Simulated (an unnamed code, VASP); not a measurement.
# Cross-check of RbBr between VASP and the unnamed code, part 2 of 2

Aim: how closely do two programs agree when they are given the same cell, functional and k mesh? The cell is taken from a series of runs on this material, whose earlier steps may have relaxed, scaled, displaced or heated it; both programs get it as it stands.

VASP 6.6.1 and the unnamed code.

So far: The starting structure; the unnamed code: zone-centre phonons, LDA.

### 3. VASP: zone-centre phonons, LDA

Level of this step: LDA; plane waves and PAW (Rb_sv, Br) (VASP).

The same cell, functional (in two slightly different forms) and mesh now go to VASP, with its own data sets.

Lines of VASP's logs that name or quote its potential files are left out.

The input, INCAR:

```
SYSTEM = RbBr
PREC = Accurate
ENCUT = 500
EDIFF = 1E-08
NELM = 120
ISMEAR = 0
SIGMA = 0.01
LREAL = .FALSE.
ALGO = Normal
GGA = CA
NBANDS = 14
LORBIT = 11
LWAVE = .FALSE.
LCHARG = .FALSE.
ISIF = 2
IBRION = 8
LEPSILON = .TRUE.
LASPH = .TRUE.
GGA_COMPAT = .FALSE.
EFERMI = MIDGAP
KPAR = 2
```

The input, POSCAR:

```
RbBr
1.0
    0.0000000000      3.3672235317      3.3672235317
    3.3672235317      0.0000000000      3.3672235317
    3.3672235317      3.3672235317      0.0000000000
Rb Br
1 1
Direct
    0.0000000000      0.0000000000      0.0000000000
    0.5000000000      0.5000000000      0.5000000000
```

The input, KPOINTS:

```
Automatic mesh
0
Gamma
8 8 8
0 0 0
```

Potentials, in the order of the species: Rb_sv and Br (LDA family, release 64).

Run with:

```bash
$ mpirun -np 2 vasp_std
```

Numbers of over 12 decimals in the logs are rounded to 6 here.

The program printed:

```text
[banner, memory and clock lines left out]
running    2 mpi-ranks, on    1 nodes
 distrk:  each k-point on    1 cores,    2 groups
 distr:  one band on    1 cores,    1 groups

 POSCAR found type information on POSCAR RbBr
 POSCAR found :  2 types and       2 ions
 LDA part: xc-table for (Slater(with rela. corr.)+CA(PZ))
 , standard interpolation
 POSCAR, INCAR and KPOINTS ok, starting setup
 FFT: planning ... GRIDC
 FFT: planning ... GRID_SOFT
 FFT: planning ... GRID
 WAVECAR not read
 entering main loop
       N       E                     dE             d eps       ncg     rms          rms(c)
DAV:   1     0.813042559276E+02    0.81304E+02   -0.66823E+03   812   0.960E+02
DAV:   2    -0.144628996120E+01   -0.82751E+02   -0.75220E+02  1162   0.169E+02
DAV:   3    -0.680616596903E+01   -0.53599E+01   -0.53329E+01  1058   0.451E+01
DAV:   4    -0.693922893496E+01   -0.13306E+00   -0.13303E+00  1182   0.662E+00
DAV:   5    -0.694021748502E+01   -0.98855E-03   -0.98854E-03  1058   0.580E-01    0.324E+00
DAV:   6    -0.674288054663E+01    0.19734E+00   -0.25384E-01   980   0.239E+00    0.218E+00
DAV:   7    -0.671528413884E+01    0.27596E-01   -0.91340E-02  1004   0.154E+00    0.992E-01
DAV:   8    -0.671595471966E+01   -0.67058E-03   -0.75039E-03  1042   0.487E-01    0.750E-02
DAV:   9    -0.671601846613E+01   -0.63746E-04   -0.34478E-04  1100   0.934E-02    0.480E-02
DAV:  10    -0.671607225234E+01   -0.53786E-04   -0.51944E-05   894   0.467E-02    0.730E-03
DAV:  11    -0.671607328034E+01   -0.10280E-05   -0.84494E-06  1028   0.153E-02    0.457E-03
DAV:  12    -0.671607317403E+01    0.10631E-06   -0.22865E-06   974   0.824E-03    0.175E-03
DAV:  13    -0.671607315698E+01    0.17048E-07   -0.60448E-08  1002   0.169E-03    0.629E-04
DAV:  14    -0.671607314828E+01    0.86968E-08   -0.47551E-08   980   0.121E-03
   1 F= -.67160731E+01 E0= -.67160731E+01  d E =0.000000E+00
 Linear response reoptimize wavefunctions to high precision
DAV:   1    -0.671607314825E+01    0.37289E-10   -0.26680E-09   842   0.354E-04
DAV:   2    -0.671607314822E+01    0.28649E-10   -0.75329E-11   490   0.639E-05
 Linear response G [H, r] |phi>, progress :
  Direction:   1
       N       E                     dE             d eps       ncg     rms
RMM:   1    -0.590981808083E+02   -0.59098E+02    0.36438E+02  1609   0.859E+01
RMM:   2    -0.616925296594E+02   -0.25943E+01   -0.82883E+00  1560   0.169E+01
RMM:   3    -0.619706682286E+02   -0.27814E+00   -0.17197E+00  1784   0.496E+00
RMM:   4    -0.620158261462E+02   -0.45158E-01   -0.32100E-01  1840   0.158E+00
RMM:   5    -0.620215075538E+02   -0.56814E-02   -0.71681E-02  1842   0.657E-01
RMM:   6    -0.620225743004E+02   -0.10667E-02   -0.23582E-02  1930   0.308E-01
RMM:   7    -0.620229094186E+02   -0.33512E-03   -0.62850E-04  1913   0.144E-01
RMM:   8    -0.620229902041E+02   -0.80785E-04    0.95733E-03  1890   0.664E-02
RMM:   9    -0.620230099416E+02   -0.19737E-04    0.14709E-03  1894   0.318E-02
RMM:  10    -0.620230146349E+02   -0.46933E-05    0.23441E-03  1853   0.164E-02
RMM:  11    -0.620230161388E+02   -0.15039E-05    0.85617E-04  1783   0.886E-03
RMM:  12    -0.620230164171E+02   -0.27830E-06    0.51487E-04  1663   0.501E-03
RMM:  13    -0.620230166285E+02   -0.21140E-06    0.19318E-04  1418   0.298E-03
RMM:  14    -0.620230166526E+02   -0.24116E-07    0.12501E-04  1218   0.190E-03
RMM:  15    -0.620230166916E+02   -0.39065E-07    0.63997E-05  1143   0.131E-03
RMM:  16    -0.620230167171E+02   -0.25421E-07    0.13220E-05  1065   0.997E-04
RMM:  17    -0.620230167075E+02    0.95864E-08   -0.69632E-06  1009   0.824E-04
RMM:  18    -0.620230167157E+02   -0.82266E-08   -0.15472E-05   964   0.731E-04
RMM:  19    -0.620230167086E+02    0.70685E-08   -0.27985E-05   929   0.679E-04
RMM:  20    -0.620230167142E+02   -0.55908E-08   -0.23211E-05   896   0.649E-04
RMM:  21    -0.620230167109E+02    0.32972E-08   -0.31639E-05   869   0.629E-04
RMM:  22    -0.620230167124E+02   -0.14590E-08   -0.25583E-05   822   0.617E-04
RMM:  23    -0.620230167099E+02    0.25016E-08   -0.30847E-05   784   0.610E-04
 Linear response G [H, r] |phi>, progress :
  Direction:   2
       N       E                     dE             d eps       ncg     rms
RMM:   1    -0.551067897789E+02   -0.55107E+02    0.39779E+02  1642   0.871E+01
RMM:   2    -0.579712049174E+02   -0.28644E+01   -0.67759E+00  1557   0.166E+01
RMM:   3    -0.581883757610E+02   -0.21717E+00   -0.12085E+00  1782   0.461E+00
RMM:   4    -0.582234105303E+02   -0.35035E-01   -0.22156E-01  1815   0.139E+00
RMM:   5    -0.582295373923E+02   -0.61269E-02   -0.66186E-02  1859   0.595E-01
RMM:   6    -0.582303570196E+02   -0.81963E-03   -0.22630E-02  1964   0.289E-01
RMM:   7    -0.582308504452E+02   -0.49343E-03    0.96791E-03  1899   0.125E-01
RMM:   8    -0.582309199242E+02   -0.69479E-04    0.38901E-03  1900   0.566E-02
RMM:   9    -0.582309418349E+02   -0.21911E-04    0.17248E-03  1912   0.269E-02
[...]
RMM:  12    -0.416699081299E+00    0.21933E-07   -0.38596E-07  1009   0.599E-05
RMM:  13    -0.416699077418E+00    0.38813E-08   -0.63201E-09   855   0.567E-05
 change of polarisation eV/A/(eV/A) component  2 :     0.093     0.833    -0.065
 dielectric tensor                  component  2 :     0.221     2.975    -0.155
 Linear response to external field (no local field effect), progress :
  Direction:   3
[...]
dielectric tensor                  component  1 :     2.690     0.141     0.055
 Linear response to external field, progress :
  Direction:   2
       N       E                     dE             d eps       ncg     rms          rms(c)
RMM:   1    -0.413097970034E+00   -0.41310E+00   -0.98111E-01  3619   0.280E+00
RMM:   2    -0.425054077282E+00   -0.11956E-01   -0.46244E-02  3341   0.719E-01    0.139E+00
RMM:   3    -0.375749468982E+00    0.49305E-01   -0.72457E-02  3025   0.121E+00    0.666E-01
RMM:   4    -0.382883946225E+00   -0.71345E-02   -0.56891E-02  3072   0.101E+00    0.163E-01
RMM:   5    -0.393136811937E+00   -0.10253E-01   -0.26210E-03  3378   0.262E-01    0.182E-02
RMM:   6    -0.394142115527E+00   -0.10053E-02   -0.52206E-04  3643   0.829E-02    0.112E-02
RMM:   7    -0.394411107095E+00   -0.26899E-03   -0.40079E-05  3580   0.283E-02    0.678E-03
RMM:   8    -0.394480580896E+00   -0.69474E-04   -0.12167E-04  3610   0.119E-02    0.146E-03
RMM:   9    -0.394490136529E+00   -0.95556E-05   -0.12146E-05  3818   0.490E-03    0.866E-04
RMM:  10    -0.394492332705E+00   -0.21962E-05   -0.19897E-05  3884   0.198E-03    0.351E-04
RMM:  11    -0.394490897505E+00    0.14352E-05    0.25786E-07  3608   0.102E-03    0.531E-05
RMM:  12    -0.394490627717E+00    0.26979E-06   -0.21843E-06  3730   0.377E-04    0.406E-05
RMM:  13    -0.394490425709E+00    0.20201E-06   -0.97240E-07  3106   0.157E-04    0.467E-05
RMM:  14    -0.394490495889E+00   -0.70180E-07   -0.35052E-07  2557   0.900E-05    0.119E-05
RMM:  15    -0.394490476406E+00    0.19483E-07   -0.85461E-08  2143   0.662E-05    0.403E-06
 change of polarisation eV/A/(eV/A) component  2 :     0.041     0.713    -0.014
 dielectric tensor                  component  2 :     0.096     2.690    -0.034
 Linear response to external field, progress :
  Direction:   3
       N       E                     dE             d eps       ncg     rms          rms(c)
RMM:   1    -0.413092567183E+00   -0.41309E+00   -0.98105E-01  3621   0.280E+00
RMM:   2    -0.425056066777E+00   -0.11963E-01   -0.46262E-02  3343   0.720E-01    0.139E+00
RMM:   3    -0.375749327088E+00    0.49307E-01   -0.72462E-02  3027   0.121E+00    0.666E-01
RMM:   4    -0.382883099087E+00   -0.71338E-02   -0.56881E-02  3072   0.101E+00    0.163E-01
RMM:   5    -0.393136835736E+00   -0.10254E-01   -0.26215E-03  3382   0.262E-01    0.182E-02
RMM:   6    -0.394142135392E+00   -0.10053E-02   -0.52174E-04  3644   0.829E-02    0.112E-02
RMM:   7    -0.394411028129E+00   -0.26889E-03   -0.84592E-05  3581   0.283E-02    0.681E-03
RMM:   8    -0.394480975890E+00   -0.69948E-04   -0.88863E-05  3619   0.119E-02    0.144E-03
RMM:   9    -0.394490650756E+00   -0.96749E-05   -0.66717E-06  3809   0.498E-03    0.835E-04
RMM:  10    -0.394492416116E+00   -0.17654E-05   -0.14796E-05  3894   0.200E-03    0.349E-04
RMM:  11    -0.394490789304E+00    0.16268E-05    0.24145E-06  3618   0.101E-03    0.525E-05
RMM:  12    -0.394490540475E+00    0.24883E-06   -0.18898E-06  3766   0.377E-04    0.437E-05
RMM:  13    -0.394490311300E+00    0.22917E-06    0.28167E-07  3091   0.154E-04    0.505E-05
RMM:  14    -0.394490413159E+00   -0.10186E-06   -0.13466E-07  2549   0.882E-05    0.134E-05
RMM:  15    -0.394490404887E+00    0.82719E-08    0.10371E-07  2108   0.644E-05    0.504E-06
 change of polarisation eV/A/(eV/A) component  3 :    -0.001     0.021     0.713
 dielectric tensor                  component  3 :    -0.002     0.050     2.690
 Linear response DOF=           2
 Linear response progress:
  Degree of freedom:   1/  2
       N       E                     dE             d eps       ncg     rms          rms(c)
RMM:   1    -0.225504958183E+00   -0.22550E+00    0.16725E-01  2930   0.259E+00
RMM:   2    -0.230742380251E+00   -0.52374E-02   -0.19603E-02  2987   0.594E-01    0.291E-02
RMM:   3    -0.232198089045E+00   -0.14557E-02   -0.27685E-03  3505   0.194E-01    0.240E-02
RMM:   4    -0.232301506369E+00   -0.10342E-03   -0.72097E-05  3600   0.328E-02    0.184E-02
RMM:   5    -0.232389942531E+00   -0.88436E-04   -0.12936E-05  3312   0.190E-02    0.134E-03
RMM:   6    -0.232387437202E+00    0.25053E-05   -0.17754E-06  3808   0.518E-03    0.154E-03
RMM:   7    -0.232395763653E+00   -0.83265E-05   -0.46299E-07  3689   0.223E-03    0.441E-04
RMM:   8    -0.232394138637E+00    0.16250E-05    0.47398E-07  3939   0.864E-04    0.124E-04
RMM:   9    -0.232394200343E+00   -0.61706E-07    0.10107E-07  4045   0.278E-04    0.202E-05
RMM:  10    -0.232394096802E+00    0.10354E-06   -0.48001E-08  4120   0.107E-04    0.179E-05
RMM:  11    -0.232394091875E+00    0.49261E-08   -0.25325E-09  3856   0.489E-05    0.102E-05
 first order change of Fermi-energy  -0.18524E-03
 force on displaced ion       1 direction 1 :  -1.327   0.000   0.000
 Born effective charge ion    1 direction 1 :   1.145   0.000   0.000
 Linear response progress:
  Degree of freedom:   2/  2
       N       E                     dE             d eps       ncg     rms          rms(c)
RMM:   1    -0.145622566162E+00   -0.14562E+00    0.65061E-02  3579   0.160E+00
RMM:   2    -0.144379602891E+00    0.12430E-02   -0.23983E-03  2749   0.257E-01    0.489E-02
RMM:   3    -0.144749977702E+00   -0.37037E-03   -0.20343E-04  3062   0.608E-02    0.234E-02
RMM:   4    -0.145176608701E+00   -0.42663E-03   -0.91174E-05  3031   0.344E-02    0.800E-03
RMM:   5    -0.145221219174E+00   -0.44610E-04   -0.12202E-05  3443   0.128E-02    0.534E-03
RMM:   6    -0.145213379524E+00    0.78397E-05   -0.13374E-06  3590   0.374E-03    0.244E-03
RMM:   7    -0.145207255795E+00    0.61237E-05   -0.10633E-06  3654   0.146E-03    0.115E-03
RMM:   8    -0.145205611802E+00    0.16440E-05    0.45611E-06  3684   0.604E-04    0.215E-04
RMM:   9    -0.145205387967E+00    0.22384E-06    0.47284E-06  3893   0.211E-04    0.978E-05
RMM:  10    -0.145205137512E+00    0.25045E-06    0.18922E-06  3774   0.891E-05    0.130E-05
RMM:  11    -0.145205233332E+00   -0.95819E-07    0.81187E-07  3972   0.496E-05    0.839E-06
RMM:  12    -0.145205212985E+00    0.20347E-07   -0.36391E-08  3880   0.330E-05    0.166E-06
RMM:  13    -0.145205212765E+00    0.21996E-09    0.11065E-07  3695   0.256E-05    0.499E-07
RMM:  14    -0.145205211442E+00    0.13229E-08    0.18088E-08  3154   0.227E-05    0.287E-07
 first order change of Fermi-energy   0.16619E-03
 force on displaced ion       2 direction 1 :  -1.337   0.000   0.000
 Born effective charge ion    2 direction 1 :  -1.145   0.000   0.000
 Born effective charges drift removed
 Linear response finished
```

From OUTCAR (step 3):

```text
ion  position               nearest neighbor table
   1  0.000  0.000  0.000-   2 3.37   2 3.37   2 3.37   2 3.37   2 3.37   2 3.37
   2  0.500  0.500  0.500-   1 3.37   1 3.37   1 3.37   1 3.37   1 3.37   1 3.37

  LATTYP: Found a face centered cubic cell.
 ALAT       =     6.7344470634

 Subroutine GETGRP returns: Found 48 space group operations
 (whereof 48 operations were pure point group operations)

The static configuration has the point symmetry O_h .

 Found     29 irreducible k-points:

   k-points           NKPTS =     29   k-points in BZ     NKDIM =     29   number of bands    NBANDS=     14

   dimension x,y,z NGX =    36 NGY =   36 NGZ =   36
   dimension x,y,z NGXF=    72 NGYF=   72 NGZF=   72

   ENCUT  =  500.0 eV  36.75 Ry    6.06 a.u.   8.68  8.68  8.68*2*pi/ulx,y,z

   NELECT =      16.0000    total number of electrons

 k-points in reciprocal lattice and weights: Automatic mesh
   0.00000000  0.00000000  0.00000000       0.002
   0.12500000  0.00000000  0.00000000       0.016
   0.25000000  0.00000000  0.00000000       0.016
   0.37500000  0.00000000  0.00000000       0.016
   0.50000000  0.00000000  0.00000000       0.008
   0.12500000  0.12500000  0.00000000       0.012
   0.25000000  0.12500000  0.00000000       0.047
   0.37500000  0.12500000  0.00000000       0.047
   0.50000000  0.12500000  0.00000000       0.047
[...]
-0.37500000  0.50000000  0.12500000       0.023
  -0.25000000  0.50000000  0.25000000       0.012

 average (electrostatic) potential at core
       1 -37.1505       2 -70.7093

  Total       -0.2186914     -0.2186914     -0.2186914      0.0000000     -0.0000000     -0.0000000
  in kB       -4.5887727     -4.5887727     -4.5887727      0.0000000     -0.0000000     -0.0000000
  external PRESSURE =      -4.5887727 kB  Pullay stress =       0.0000000 kB

  energy-cutoff  :      500.00
  volume of cell :       76.36
      direct lattice vectors                 reciprocal lattice vectors
     0.000000000  3.367223532  3.367223532    -0.148490290  0.148490290  0.148490290
     3.367223532  0.000000000  3.367223532     0.148490290 -0.148490290  0.148490290
     3.367223532  3.367223532  0.000000000     0.148490290  0.148490290 -0.148490290

 POSITION                                       TOTAL-FORCE (eV/Angst)
 -----------------------------------------------------------------------------------
      0.00000      0.00000      0.00000         0.000000      0.000000      0.000000
      3.36722      3.36722      3.36722        -0.000000     -0.000000     -0.000000
 -----------------------------------------------------------------------------------
    total drift:                                0.000000      0.000000      0.000000

 MACROSCOPIC STATIC DIELECTRIC TENSOR (including local field effects in DFT)
 ------------------------------------------------------
           2.689689     0.000000     0.000000
           0.000000     2.689689    -0.000000
           0.000000     0.000000     2.689689
 ------------------------------------------------------

 PIEZOELECTRIC TENSOR (including local field effects)  for field in x, y, z        (C/m^2)
          XX          YY          ZZ          XY          YZ          ZX
  --------------------------------------------------------------------------------
  x     0.00000     0.00000     0.00000     0.00000     0.00000     0.00000
  y     0.00000     0.00000     0.00000     0.00000     0.00000     0.00000
  z     0.00000     0.00000     0.00000     0.00000     0.00000     0.00000

 BORN EFFECTIVE CHARGES (including local field effects) (in |e|, cummulative output)
 ---------------------------------------------------------------------------------
 ion    1
    1     1.14478     0.00000     0.00000
    2     0.00000     1.14478     0.00000
    3     0.00000     0.00000     1.14478
 ion    2
    1    -1.14478     0.00000     0.00000
    2     0.00000    -1.14478     0.00000
    3     0.00000     0.00000    -1.14478

 Eigenvectors and eigenvalues of the dynamical matrix
 ----------------------------------------------------

   1 f  =    2.807853 THz    17.642263 2PiTHz   93.659905 cm-1    11.612343 meV
             X         Y         Z           dx          dy          dz
      0.000000  0.000000  0.000000    -0.693656    0.000000    0.000000
      3.367224  3.367224  3.367224     0.720306    0.000000    0.000000

   2 f  =    2.807853 THz    17.642263 2PiTHz   93.659905 cm-1    11.612343 meV
             X         Y         Z           dx          dy          dz
      0.000000  0.000000  0.000000     0.000000   -0.693656    0.000000
      3.367224  3.367224  3.367224     0.000000    0.720306    0.000000

   3 f  =    2.807853 THz    17.642263 2PiTHz   93.659905 cm-1    11.612343 meV
             X         Y         Z           dx          dy          dz
      0.000000  0.000000  0.000000     0.000000    0.000000   -0.693656
      3.367224  3.367224  3.367224     0.000000    0.000000    0.720306

   4 f/i=    0.005670 THz     0.035626 2PiTHz    0.189131 cm-1     0.023449 meV
             X         Y         Z           dx          dy          dz
      0.000000  0.000000  0.000000    -0.720306    0.000000    0.000000
      3.367224  3.367224  3.367224    -0.693656    0.000000    0.000000

   5 f/i=    0.005670 THz     0.035626 2PiTHz    0.189131 cm-1     0.023449 meV
             X         Y         Z           dx          dy          dz
      0.000000  0.000000  0.000000     0.000000    0.720306    0.000000
      3.367224  3.367224  3.367224     0.000000    0.693656    0.000000

   6 f/i=    0.005670 THz     0.035626 2PiTHz    0.189131 cm-1     0.023449 meV
             X         Y         Z           dx          dy          dz
      0.000000  0.000000  0.000000     0.000000    0.000000    0.720306
      3.367224  3.367224  3.367224     0.000000    0.000000    0.693656

 MACROSCOPIC STATIC DIELECTRIC TENSOR IONIC CONTRIBUTION
 ------------------------------------------------------
           2.331654     0.000000     0.000000
           0.000000     2.331654     0.000000
           0.000000     0.000000     2.331654
 ------------------------------------------------------

 ELASTIC MODULI CONTR FROM IONIC RELAXATION (kBar)
 Direction    XX          YY          ZZ          XY          YZ          ZX
 --------------------------------------------------------------------------------
 XX           0.0000      0.0000      0.0000      0.0000      0.0000      0.0000
 YY           0.0000      0.0000      0.0000      0.0000      0.0000      0.0000
 ZZ           0.0000      0.0000      0.0000      0.0000      0.0000      0.0000
 XY           0.0000      0.0000      0.0000      0.0000      0.0000      0.0000
 YZ           0.0000      0.0000      0.0000      0.0000      0.0000      0.0000
 ZX           0.0000      0.0000      0.0000      0.0000      0.0000      0.0000
 --------------------------------------------------------------------------------

 PIEZOELECTRIC TENSOR IONIC CONTR  for field in x, y, z        (C/m^2)
          XX          YY          ZZ          XY          YZ          ZX
  --------------------------------------------------------------------------------
  x     0.00000     0.00000     0.00000     0.00000     0.00000     0.00000
  y     0.00000     0.00000     0.00000     0.00000     0.00000     0.00000
  z     0.00000     0.00000     0.00000     0.00000     0.00000     0.00000
```

### 4. Side by side

Known differences besides the potentials themselves: the two LDA forms differ slightly; fixed occupations in the unnamed code, narrow Gaussian smearing in VASP; VASP's run holds the zone centre alone; the cutoff is 420 eV in the unnamed code and 500 eV in VASP; VASP's log shows a relativistic correction to its local exchange, the unnamed code's none. Total energies have different zeros and are not compared.

Both answers:

```
                                     quantity  unnamed  VASP  difference
                                        ε∞ xx    2.69   2.69     -0.05 %
                                        ε∞ yy    2.69   2.69     -0.05 %
                                        ε∞ zz    2.69   2.69     -0.05 %
Born charge of Rb1 (mean of the diagonal) (e)    1.15   1.14        0.00
Born charge of Br2 (mean of the diagonal) (e)   -1.15  -1.14        0.00
                   optical mode 1 to 3 (cm⁻¹)    92.5   93.7     -1.27 %
```

Modes are paired by rising frequency, not by their patterns, so a pair may set unlike modes beside each other; they are those without the splitting of longitudinal modes.

### 5. What came out

```json
{
  "r.m.s. difference of the optical zone-centre modes, each program's sorted by frequency (zone-centre phonons, LDA)": "1.2 cm⁻¹",
  "difference in optical mode 1 to 3 (zone-centre phonons, LDA)": "-1.3 %"
}
```

**Reading.** The r.m.s. difference of the optical zone-centre modes, each program's sorted by frequency is 1.2 cm⁻¹ (zone-centre phonons, LDA). Among the rows given in per cent, the largest difference of the zone-centre phonons, LDA pair is in optical mode 1 to 3, -1.3 %. How closely two codes agree says nothing of how well the functional describes the real material.

[Lines on the potential files, build, host, timing and source positions are cut from VASP's logs without a mark.]

[Logs are printed without paths, hosts, clocks, repeated set-up lines and the standing remarks that a program may print on its own settings, such as how far it seeks lower states.]

[Hosts, paths, dates, database ids (printed as entryN), source tags and the programs' standing remarks are cut or masked in the printed files.]

[VASP runs that did not converge can be left out without a line of their own.]
